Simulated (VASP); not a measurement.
# Rb3Cd (Fm-3m) in VASP: further runs

The runs below take Rb3Cd through single point, with BLYP, LDA, PBEsol.

Everything below comes from runs of VASP 6.6.1. Logs are shortened: lines on timing, memory, paths and dates and some standing lists are left out, and cuts for length are marked.

**1. The cell of the first run**

It takes space group Fm-3m (No. 225, cubic). Conventional cell: a = 10.002 Å, b = 10.002 Å, c = 10.002 Å, α = 90.00°, β = 90.00°, γ = 90.00°. Within 5.7 Å of Rb (site symmetry -43m) lie 10 Rb at 4.33 to 5.00 Å and 4 Cd at 4.33 Å. Rb (site symmetry m-3m) has 8 Rb at 4.33 Å and 6 Cd at 5.00 Å within 5.7 Å. Within 5.7 Å of Cd (site symmetry m-3m) lie 14 Rb at 4.33 to 5.00 Å.

**2. Single point, BLYP**

INCAR reads:

```
  AGGAC = 1.0
  AGGAX = 1.0
  ALDAC = 0.0
  ALDAX = 1.0
  ALGO = Normal
  EDIFF = 1E-6
  ENCUT = 500
  GGA = B5
  GGA_COMPAT = False
  ISIF = 2
  ISMEAR = -1
  LASPH = True
  LCHARG = False
  LREAL = False
  LWAVE = False
  NBANDS = 28
  NELM = 120
  PREC = Accurate
  SIGMA = 0.05
```

KPOINTS reads:

```
k-points
0
Gamma
  4 4 4
```

POSCAR reads:

```
Rb3Cd
1.0
    0.0000000000      5.0010060000      5.0010060000
    5.0010060000      0.0000000000      5.0010060000
    5.0010060000      5.0010060000      0.0000000000
Rb Cd
3 1
Direct
    0.2500000000      0.2500000000      0.2500000000
    0.7500000000      0.7500000000      0.7500000000
    0.5000000000      0.5000000000      0.5000000000
    0.0000000000      0.0000000000      0.0000000000
```

Potentials or basis: VASP PAW PBE potentials, release 64 (Rb_sv, Cd).

The run is started by

```
cat potpaw_PBE.64/Rb_sv/POTCAR potpaw_PBE.64/Cd/POTCAR > POTCAR
mpirun -np 1 vasp_std > vasp.out
```

OUTCAR:

```text
EDIFF = 1E-6
   ENCUT = 500
   GGA = B5
   ISIF = 2
   ISMEAR = -1
   LASPH = True
   LREAL = False
   NELM = 120
   PREC = Accurate

 ion  position               nearest neighbor table
   1  0.250  0.250  0.250-   4 4.33   4 4.33   4 4.33   3 4.33   4 4.33   3 4.33   3 4.33   3 4.33
                             2 5.00   2 5.00   2 5.00   2 5.00   2 5.00   2 5.00
   2  0.750  0.750  0.750-   3 4.33   3 4.33   3 4.33   3 4.33   4 4.33   4 4.33   4 4.33   4 4.33
                             1 5.00   1 5.00   1 5.00   1 5.00   1 5.00   1 5.00
   3  0.500  0.500  0.500-   1 4.33   1 4.33   1 4.33   1 4.33   2 4.33   2 4.33   2 4.33   2 4.33

   4  0.000  0.000  0.000-   2 4.33   2 4.33   2 4.33   1 4.33   2 4.33   1 4.33   1 4.33   1 4.33

  LATTYP: Found a face centered cubic cell.
 ALAT       =    10.0020120000

  Lattice vectors:

 A1 = (   0.0000000000,   5.0010060000,   5.0010060000)
 A2 = (   5.0010060000,   0.0000000000,   5.0010060000)
 A3 = (   5.0010060000,   5.0010060000,   0.0000000000)

Analysis of symmetry for initial positions (statically):
=====================================================================
 Subroutine PRICEL returns:
 Original cell was already a primitive cell.

 Routine SETGRP: Setting up the symmetry group for a
 face centered cubic supercell.

 Subroutine GETGRP returns: Found 48 space group operations
 (whereof 48 operations were pure point group operations)
 out of a pool of 48 trial point group operations.

The static configuration has the point symmetry O_h .

Analysis of symmetry for dynamics (positions and initial velocities):
=====================================================================
 Subroutine PRICEL returns:
 Original cell was already a primitive cell.

 Routine SETGRP: Setting up the symmetry group for a
 face centered cubic supercell.

 Subroutine GETGRP returns: Found 48 space group operations
 (whereof 48 operations were pure point group operations)
 out of a pool of 48 trial point group operations.

The dynamic configuration has the point symmetry O_h .

 Subroutine INISYM returns: Found 48 space group operations
 (whereof 48 operations are pure point group operations),
 and found     1 'primitive' translations

----------------------------------------------------------------------------------------

                                     Primitive cell

  volume of cell :     250.1509

  direct lattice vectors                    reciprocal lattice vectors
     0.000000000  5.001006000  5.001006000    -0.099979884  0.099979884  0.099979884
     5.001006000  0.000000000  5.001006000     0.099979884 -0.099979884  0.099979884
     5.001006000  5.001006000  0.000000000     0.099979884  0.099979884 -0.099979884

  length of vectors
     7.072490511  7.072490511  7.072490511     0.173170239  0.173170239  0.173170239

  position of ions in fractional coordinates (direct lattice)
     0.250000000  0.250000000  0.250000000
     0.750000000  0.750000000  0.750000000
     0.500000000  0.500000000  0.500000000
     0.000000000  0.000000000  0.000000000

  ion indices of the primitive-cell ions
   primitive index   ion index
                 1           1
                 2           2
                 3           3
                 4           4

----------------------------------------------------------------------------------------

 KPOINTS: k-points

Automatic generation of k-mesh.
 Grid dimensions read from file:
 generate k-points for:    4    4    4

 Generating k-lattice:

  Cartesian coordinates                     Fractional coordinates (reciprocal lattice)
    -0.024994971  0.024994971  0.024994971     0.250000000  0.000000000  0.000000000
     0.024994971 -0.024994971  0.024994971     0.000000000  0.250000000  0.000000000
     0.024994971  0.024994971 -0.024994971     0.000000000  0.000000000  0.250000000

  Length of vectors
     0.043292560  0.043292560  0.043292560

  Shift w.r.t. Gamma in fractional coordinates (k-lattice)
     0.000000000  0.000000000  0.000000000

 Subroutine IBZKPT returns following result:
 ===========================================

 Found      8 irreducible k-points:

 Following reciprocal coordinates:
            Coordinates               Weight
  0.000000  0.000000  0.000000      1.000000
  0.250000  0.000000  0.000000      8.000000
  0.500000  0.000000  0.000000      4.000000
  0.250000  0.250000  0.000000      6.000000
  0.500000  0.250000  0.000000     24.000000
 -0.250000  0.250000  0.000000     12.000000
  0.500000  0.500000  0.000000      3.000000
 -0.250000  0.500000  0.250000      6.000000
   k-points           NKPTS =      8   k-points in BZ     NKDIM =      8   number of bands    NBANDS=     28
   number of dos      NEDOS =    301   number of ions     NIONS =      4
   total plane-waves  NPLWV = 157464
   dimension x,y,z NGX =    54 NGY =   54 NGZ =   54
   dimension x,y,z NGXF=   108 NGYF=  108 NGZF=  108
   ions per type =               3   1
   NGX,Y,Z   is equivalent  to a cutoff of  12.69, 12.69, 12.69 a.u.
   NGXF,Y,Z  is equivalent  to a cutoff of  25.39, 25.39, 25.39 a.u.
 SYSTEM =  unknown system
   PREC   = accura    normal or accurate (medium, high low for compatibility)
   ISTART =      0    job   : 0-new  1-cont  2-samecut
   ICHARG =      2    charge: 1-file 2-atom 10-const
   ISPIN  =      1    spin polarized calculation?
   LNONCOLLINEAR =      F non collinear calculations
   LSORBIT =      F    spin-orbit coupling
   LASPH  =      T    aspherical Exc in radial PAW
   ENCUT  =  500.0 eV  36.75 Ry    6.06 a.u.  12.89 12.89 12.89*2*pi/ulx,y,z
   NELM   =    120;   NELMIN=  2; NELMDL= -5     # of ELM steps
   EDIFF  = 0.1E-05   stopping-criterion for ELM
   LREAL  =      F    real-space projection
   EDIFFG = 0.1E-04   stopping-criterion for IOM
   NSW    =      0    number of steps for IOM
   IBRION =     -1    ionic relax: 0-MD 1-quasi-New 2-CG
   NFREE  =      0    steps in history (QN), initial steepest desc. (CG)
   ISIF   =      2    stress and relaxation
   ISYM   =      2    0-nonsym 1-usesym 2-fastsym
   POTIM  = 0.5000    time-step for ionic-motion
   TEBEG  =    0.0;   TEEND  =   0.0 temperature during run
   PSTRESS=    0.0 pullay stress
   NELECT =      39.0000    total number of electrons
   NUPDOWN=      -1.0000    fix difference up-down
   EMIN   =  10.00;   EMAX   =-10.00  energy-range for DOS
   EFERMI =   0.00;   METHOD = LEGACY
   ISMEAR =    -1;   SIGMA  =   0.05  broadening in eV -4-tet -1-fermi 0-gaus
   EFERMI_NEDOS =   21; number of points for ismear=-14 and -15
   IALGO  =     38    algorithm
   IMIX   =      4    mixing-type and parameters
     AMIX     =   0.40;   BMIX     =  1.00
     AMIX_MAG =   1.60;   BMIX_MAG =  1.00
  volume/ion in A,a.u.               =      62.54       422.03
  Fermi-wavevector in a.u.,A,eV,Ry     =   0.881108  1.665052 10.562893  0.776351
  Thomas-Fermi vector in A             =   2.001559
   LORBIT       =      0    0 simple, 1 ext, 2 COOP (PROOUT), +10 PAW based schemes
   GGA     = B5    functional components
   LHFCALC =     F    Hartree Fock is set to
   AEXX    =    0.0000 exact exchange contribution
   IVDW    =     0    specifies the selected vdW correction
   LEPSILON=     F    determine dielectric tensor
   LRPA    =     F    only Hartree local field effects (RPA)
 non-spin polarized calculation
  energy-cutoff  :      500.00
  volume of cell :      250.15
 maximum number of plane-waves:      6375
 NGX is ok and might be reduce to    54
   NGX = 25   NGY = 25   NGZ = 25

 number of electron      39.0000003 magnetization

 Free energy of the ion-electron system (eV)
  ---------------------------------------------------
  ext. energy  EPLUGINS =         0.00000000
  ---------------------------------------------------
  free energy    TOTEN  =        -2.19586752 eV

  energy without entropy =       -2.15440875  energy(sigma->0) =       -2.17513813

 E-fermi :   0.9381     XC(G=0):  -6.0017

 val. band max:        0.9325915847   @ k =  -0.2500   0.2500   0.0000
 cond. band min:       1.0590339720   @ k =   0.0000   0.0000   0.0000
 fundamental gap:      0.1264423873
 Fermi energy:         0.9380944186

 k-point     1 :       0.0000    0.0000    0.0000
  band No.  band energies     occupation
      1     -28.2059      2.00000
      2     -27.8868      2.00000
      3     -27.8830      2.00000
      4     -12.3733      2.00000
      5     -12.3733      2.00000
      6     -12.3733      2.00000
[... 20 lines left out ...]
     27       3.1534      0.00000
     28       4.7369      0.00000

 k-point     2 :       0.2500    0.0000    0.0000
  band No.  band energies     occupation
      1     -28.2057      2.00000
      2     -27.8864      2.00000
      3     -27.8837      2.00000
      4     -12.3778      2.00000
      5     -12.3778      2.00000
      6     -12.3746      2.00000
[... 20 lines left out ...]
     27       3.2406      0.00000
     28       3.7413      0.00000

 k-point     3 :       0.5000    0.0000    0.0000
  band No.  band energies     occupation
      1     -28.2055      2.00000
      2     -27.8852      2.00000
      3     -27.8851      2.00000
      4     -12.3821      2.00000
      5     -12.3821      2.00000
      6     -12.3742      2.00000
[... 20 lines left out ...]
     27       3.4117      0.00000
     28       4.4702      0.00000

 k-point     4 :       0.2500    0.2500    0.0000
  band No.  band energies     occupation
      1     -28.2056      2.00000
      2     -27.8864      2.00000
      3     -27.8838      2.00000
      4     -12.3835      2.00000
      5     -12.3835      2.00000
      6     -12.3669      2.00000
[... 20 lines left out ...]
     27       3.4563      0.00000
     28       4.4445      0.00000

 k-point     5 :       0.5000    0.2500    0.0000
  band No.  band energies     occupation
      1     -28.2054      2.00000
      2     -27.8857      2.00000
      3     -27.8847      2.00000
      4     -12.3878      2.00000
      5     -12.3856      2.00000
      6     -12.3692      2.00000
[... 20 lines left out ...]
     27       3.7267      0.00000
     28       4.1336      0.00000

 k-point     6 :      -0.2500    0.2500    0.0000
  band No.  band energies     occupation
      1     -28.2055      2.00000
      2     -27.8858      2.00000
      3     -27.8845      2.00000
      4     -12.3822      2.00000
      5     -12.3790      2.00000
      6     -12.3782      2.00000
[... 20 lines left out ...]
     27       3.6304      0.00000
     28       3.8470      0.00000

 k-point     7 :       0.5000    0.5000    0.0000
  band No.  band energies     occupation
      1     -28.2053      2.00000
      2     -27.8860      2.00000
      3     -27.8845      2.00000
      4     -12.3934      2.00000
      5     -12.3934      2.00000
      6     -12.3590      2.00000
[... 20 lines left out ...]
     27       4.1205      0.00000
     28       4.1802      0.00000

 k-point     8 :      -0.2500    0.5000    0.2500
  band No.  band energies     occupation
      1     -28.2053      2.00000
      2     -27.8852      2.00000
      3     -27.8852      2.00000
      4     -12.3940      2.00000
      5     -12.3759      2.00000
      6     -12.3759      2.00000
[... 20 lines left out ...]
     27       4.0938      0.00000
     28       4.0939      0.00000

------------------------ aborting loop because EDIFF is reached ----------------------------------------

  FORCE on cell =-STRESS in cart. coord.  units (eV):
  Direction    XX          YY          ZZ          XY          YZ          ZX
  --------------------------------------------------------------------------------------
  -------------------------------------------------------------------------------------
  Total        0.4632577      0.4632577      0.4632577      0.0000000      0.0000000     -0.0000000
  in kB        2.9670925      2.9670925      2.9670925      0.0000000      0.0000000     -0.0000000
  external PRESSURE =       2.9670925 kB  Pullay stress =       0.0000000 kB

 VOLUME and BASIS-vectors are now :
 -----------------------------------------------------------------------------
  energy-cutoff  :      500.00
  volume of cell :      250.15
      direct lattice vectors                 reciprocal lattice vectors
     0.000000000  5.001006000  5.001006000    -0.099979884  0.099979884  0.099979884
     5.001006000  0.000000000  5.001006000     0.099979884 -0.099979884  0.099979884
     5.001006000  5.001006000  0.000000000     0.099979884  0.099979884 -0.099979884

 POSITION                                       TOTAL-FORCE (eV/Angst)
 -----------------------------------------------------------------------------------
      2.50050      2.50050      2.50050        -0.000000     -0.000000     -0.000000
      7.50151      7.50151      7.50151         0.000000      0.000000      0.000000
      5.00101      5.00101      5.00101        -0.000000      0.000000      0.000000
      0.00000      0.00000      0.00000        -0.000000      0.000000      0.000000
 -----------------------------------------------------------------------------------
    total drift:                                0.000000      0.000000     -0.000000

  FREE ENERGIE OF THE ION-ELECTRON SYSTEM (eV)
  ---------------------------------------------------
  free  energy   TOTEN  =        -2.1958675153 eV

  energy  without entropy=       -2.1544087459  energy(sigma->0) =       -2.17513813
```

Wall time 61 s (1 thread of Intel Xeon 6975P-C (Granite Rapids), shared host); peak memory 0.38 GiB.

What came out:

- Free energy: -2.1959 eV
- Pressure: 0.3 GPa
- Band gap on the k mesh: zero (an odd number of electrons rules out a gap without spin polarisation)

Caveat: the PAW data sets were made with another functional, which shifts forces and pressure a little.

**3. Single point, LDA**

INCAR reads:

```
PREC = Accurate
ENCUT = 500
EDIFF = 1E-6
ISMEAR = -1
SIGMA = 0.05
LREAL = F
LASPH = T
NELM = 120
ALGO = Normal
ISIF = 2
LWAVE = F
LCHARG = F
GGA = CA
NBANDS = 28
GGA_COMPAT = F
```

KPOINTS reads:

```
regular mesh
0
Gamma
  4 4 4
```

POSCAR is that of step 2.

Potentials or basis: VASP PAW LDA potentials, release 64 (Rb_sv, Cd).

The run is started by

```
cat potpaw_LDA.64/Rb_sv/POTCAR potpaw_LDA.64/Cd/POTCAR > POTCAR
mpirun -np 1 vasp_std > vasp.out
```

Wall time 40 s (1 thread of Intel Xeon 6975P-C (Granite Rapids), shared host); peak memory 0.31 GiB.

Results (log left out):

| Quantity | Value |
| --- | --- |
| Free energy | -4.2178 eV |
| Pressure | -0.8 GPa |
| Band gap on the k mesh | zero (an odd number of electrons rules out a gap without spin polarisation) |

Levels at points of the mesh, in eV from the Fermi level:
| k point | band 16 | band 17 | band 18 | band 19 | band 20 | band 21 | band 22 | band 23 |
| --- | --- | --- | --- | --- | --- | --- | --- | --- |
| (0.00, 0.00, 0.00) | -8.53 | -8.53 | -3.62 | 0.16 | 0.75 | 0.75 | 0.75 | 1.69 |
| (0.50, 0.00, 0.00) | -8.53 | -8.53 | -3.17 | -1.11 | 0.62 | 0.62 | 1.16 | 1.87 |
| (0.50, 0.50, 0.00) | -8.53 | -8.53 | -3.08 | -0.80 | 0.23 | 0.64 | 0.64 | 0.75 |

[end of part 1 of 2]
